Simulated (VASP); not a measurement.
# BaNi2As2: how numerical settings change the zone-centre modes

How far do the zone-centre frequencies of BaNi2As2 depend on the numerical settings? The starting structure is a computed structure from the Materials Project.

Calculated with VASP 6.6.1; Kohn-Sham DFT with plane waves and PAW; LDA.

### Step 1. The structure

Symmetry: I4/mmm, No. 139, tetragonal system. The conventional cell has a = 4.104 Å, b = 4.104 Å, c = 11.969 Å, α = 90.00°, β = 90.00°, γ = 90.00°. Nearest to Ba lie 10 As at 3.45 to 4.11 Å and 8 Ni at 3.63 Å and 4 Ba at 4.10 Å. Nearest to As lie 4 Ni at 2.34 Å and 5 Ba at 3.45 to 4.11 Å and 9 As at 3.67 to 4.10 Å. Nearest to Ni lie 4 As at 2.34 Å and 4 Ni at 2.90 Å and 4 Ba at 3.63 Å. Farther neighbours are not listed.

As a file:

```cif
data_structure
_symmetry_space_group_name_H-M 'P 1'
_symmetry_Int_Tables_number 1
_cell_length_a 4.1040
_cell_length_b 4.1040
_cell_length_c 6.6510
_cell_angle_alpha 107.971
_cell_angle_beta 72.029
_cell_angle_gamma 90.000
_cell_volume 100.80
loop_
_atom_site_label
_atom_site_type_symbol
_atom_site_fract_x
_atom_site_fract_y
_atom_site_fract_z
_atom_site_occupancy
Ba1 Ba 0.00000 0.00000 0.00000 1
As2 As 0.65624 0.34376 0.68751 1
As3 As 0.34376 0.65624 0.31249 1
Ni4 Ni 0.25000 0.25000 0.50000 1
Ni5 Ni 0.75000 0.75000 0.50000 1
```

### Step 2. Reference modes

The cell comes from a relaxation at this level, not shown (94.52 Å³).

The input, INCAR:

```
SYSTEM = BaNi2As2
PREC = Accurate
ENCUT = 450
EDIFF = 1E-08
NELM = 100
ISMEAR = 1
SIGMA = 0.15
LREAL = .FALSE.
ALGO = Normal
GGA = CA
NBANDS = 30
ISPIN = 2
MAGMOM = 0 0 0 1 1
LASPH = .TRUE.
LMAXMIX = 4
LORBIT = 11
LWAVE = .FALSE.
LCHARG = .FALSE.
KPAR = 8
IBRION = 6
NFREE = 2
POTIM = 0.015
NSW = 1
ISIF = 2
```

The input, POSCAR:

```
BaNi2As2
1.0
    0.0000000000     -4.0363989350      0.0000000000
   -4.0363989350      0.0000000000      0.0000000000
    2.0181994676     -2.0181994676     -5.8017160990
Ba As Ni
1 2 2
Direct
    0.0000000000      0.0000000000      0.0000000000
    0.6533457572      0.3466542428      0.6933084854
    0.3466542428      0.6533457572      0.3066915146
    0.2500000000      0.2500000000      0.5000000000
    0.7500000000      0.7500000000      0.5000000000
```

The input, KPOINTS:

```
Automatic mesh
0
Gamma
10 10 10
0 0 0
```

Potentials, in the order of the species: Ba_sv, As and Ni (LDA family, release 64).

Command:

```bash
$ mpirun -np 8 vasp_std
```

Output:

```text
[banner, memory and clock lines left out]
running    8 mpi-ranks, on    1 nodes
 distrk:  each k-point on    1 cores,    8 groups
 distr:  one band on    1 cores,    1 groups

 POSCAR found type information on POSCAR BaAsNi
 POSCAR found :  3 types and       5 ions
|                                                                             |
|           W    W    AA    RRRRR   N    N  II  N    N   GGGG   !!!           |
|           W    W   A  A   R    R  NN   N  II  NN   N  G    G  !!!           |
|           W    W  A    A  R    R  N N  N  II  N N  N  G       !!!           |
|           W WW W  AAAAAA  RRRRR   N  N N  II  N  N N  G  GGG   !            |
|           WW  WW  A    A  R   R   N   NN  II  N   NN  G    G                |
|           W    W  A    A  R    R  N    N  II  N    N   GGGG   !!!           |
|                                                                             |
|     For optimal performance we recommend to set                             |
|       NCORE = 2 up to number-of-cores-per-socket                            |
|     NCORE specifies how many cores store one orbital (NPAR=cpu/NCORE).      |
|     This setting can greatly improve the performance of VASP for DFT.       |
|     The default, NCORE=1 might be grossly inefficient on modern             |
|     multi-core architectures or massively parallel machines. Do your        |
|     Unfortunately you need to use the default for GW and RPA                |
|     calculations (for HF NCORE is supported but not extensively tested      |
|     yet).                                                                   |
|                                                                             |

 LDA part: xc-table for (Slater(with rela. corr.)+CA(PZ))
 , standard interpolation
 POSCAR, INCAR and KPOINTS ok, starting setup
 FFT: planning ... GRIDC
 FFT: planning ... GRID_SOFT
 FFT: planning ... GRID
 WAVECAR not read
 entering main loop
       N       E                     dE             d eps       ncg     rms          rms(c)
DAV:   1     0.271051668902E+03    0.27105E+03   -0.16040E+04 12240   0.125E+03
DAV:   2    -0.889678460583E+01   -0.27995E+03   -0.26621E+03 12672   0.295E+02
DAV:   3    -0.319818948763E+02   -0.23085E+02   -0.22444E+02 14826   0.980E+01
DAV:   4    -0.327537900776E+02   -0.77190E+00   -0.76673E+00 16776   0.161E+01
DAV:   5    -0.327747935238E+02   -0.21003E-01   -0.20995E-01 15876   0.252E+00    0.203E+01
DAV:   6    -0.432516311820E+02   -0.10477E+02   -0.10185E+02 15050   0.137E+02    0.362E+01
DAV:   7    -0.305498912176E+02    0.12702E+02   -0.24625E+01 15344   0.815E+01    0.901E+00
DAV:   8    -0.297309902226E+02    0.81890E+00   -0.56381E+00 18776   0.296E+01    0.328E+00
DAV:   9    -0.297406331986E+02   -0.96430E-02   -0.78549E-01 16430   0.593E+00    0.147E+00
DAV:  10    -0.297453177125E+02   -0.46845E-02   -0.44196E-02 17732   0.193E+00    0.577E-01
DAV:  11    -0.297456838704E+02   -0.36616E-03   -0.58258E-03 17300   0.607E-01    0.256E-01
DAV:  12    -0.297452735104E+02    0.41036E-03   -0.12934E-03 17508   0.297E-01    0.925E-02
DAV:  13    -0.297452877046E+02   -0.14194E-04   -0.14957E-04 15960   0.114E-01    0.512E-02
DAV:  14    -0.297452874110E+02    0.29352E-06   -0.16596E-05 16948   0.475E-02    0.300E-02
DAV:  15    -0.297452851704E+02    0.22406E-05   -0.84078E-06 19198   0.273E-02    0.107E-02
DAV:  16    -0.297452848183E+02    0.35215E-06   -0.10650E-06 19072   0.914E-03    0.654E-03
DAV:  17    -0.297452847356E+02    0.82626E-07   -0.46988E-07 18960   0.850E-03    0.108E-03
DAV:  18    -0.297452847424E+02   -0.67676E-08   -0.13805E-07 18404   0.249E-03    0.578E-04
DAV:  19    -0.297452847425E+02   -0.89585E-10   -0.72499E-09  7962   0.525E-04
   1 F= -.29745285E+02 E0= -.29745090E+02  d E =-.583050E-03  mag=    -0.0000
[... from here on, the cycles between the ionic steps are left out ...]
   2 F= -.29744890E+02 E0= -.29744696E+02  d E =-.582505E-03  mag=    -0.0000
   3 F= -.29744890E+02 E0= -.29744696E+02  d E =-.582421E-03  mag=     0.0000
   4 F= -.29744795E+02 E0= -.29744602E+02  d E =-.580791E-03  mag=    -0.0000
   5 F= -.29744795E+02 E0= -.29744602E+02  d E =-.580845E-03  mag=    -0.0000
   6 F= -.29744216E+02 E0= -.29744025E+02  d E =-.571772E-03  mag=     0.0000
   7 F= -.29744215E+02 E0= -.29744024E+02  d E =-.571697E-03  mag=     0.0000
   8 F= -.29744336E+02 E0= -.29744190E+02  d E =-.435958E-03  mag=     0.0000
   9 F= -.29744360E+02 E0= -.29744128E+02  d E =-.696464E-03  mag=     0.0000
  10 F= -.29744487E+02 E0= -.29744292E+02  d E =-.585362E-03  mag=    -0.0000
  11 F= -.29744489E+02 E0= -.29744294E+02  d E =-.585462E-03  mag=     0.0000
  12 F= -.29744510E+02 E0= -.29744320E+02  d E =-.567189E-03  mag=    -0.0000
 Finite differences progress:
  Degree of freedom:   6/  6
  Displacement:        1/  2
  Total:              11/ 12
 bond charge predicted
       N       E                     dE             d eps       ncg     rms          rms(c)
DAV:   1    -0.297436038095E+02    0.90574E-03   -0.32048E+00 20556   0.792E+00    0.227E-01
DAV:   2    -0.297453460701E+02   -0.17423E-02   -0.23592E-02 30280   0.138E+00    0.253E-01
DAV:   3    -0.297449381384E+02    0.40793E-03   -0.33966E-03 26324   0.118E+00    0.166E-01
DAV:   4    -0.297448051468E+02    0.13299E-03   -0.19127E-03 28734   0.868E-01    0.149E-01
DAV:   5    -0.297445279357E+02    0.27721E-03   -0.83982E-04 30604   0.541E-01    0.400E-02
DAV:   6    -0.297445104912E+02    0.17444E-04   -0.11328E-04 30660   0.113E-01    0.966E-03
DAV:   7    -0.297445098494E+02    0.64175E-06   -0.60969E-06 29880   0.241E-02    0.572E-03
DAV:   8    -0.297445095725E+02    0.27697E-06   -0.16222E-06 26120   0.133E-02    0.133E-03
DAV:   9    -0.297445095735E+02   -0.10396E-08   -0.10541E-07 27000   0.345E-03    0.516E-04
DAV:  10    -0.297445095713E+02    0.22069E-08   -0.97616E-09 13056   0.132E-03
  13 F= -.29744510E+02 E0= -.29744321E+02  d E =-.567173E-03  mag=    -0.0000
 Finite differences progress:
  Degree of freedom:   6/  6
  Displacement:        2/  2
  Total:              12/ 12
```

Elapsed: 21 min, on 8 MPI ranks of Intel Xeon Platinum 8488C (Sapphire Rapids), shared host; peak memory 12 GiB.

Lines that name or quote the potential files are left out of all logs, and their timing lines are given in words.

(Part 1 of 3 ends here.)

[Lines on the potential files, build, host, timing and source positions are cut from VASP's logs without a mark.]

[Logs are printed without paths, hosts, clocks, repeated set-up lines and the standing remarks that a program may print on its own settings, such as how far it seeks lower states.]

[Hosts, paths, dates, database ids (printed as entryN), source tags and the programs' standing remarks are cut or masked in the printed files.]
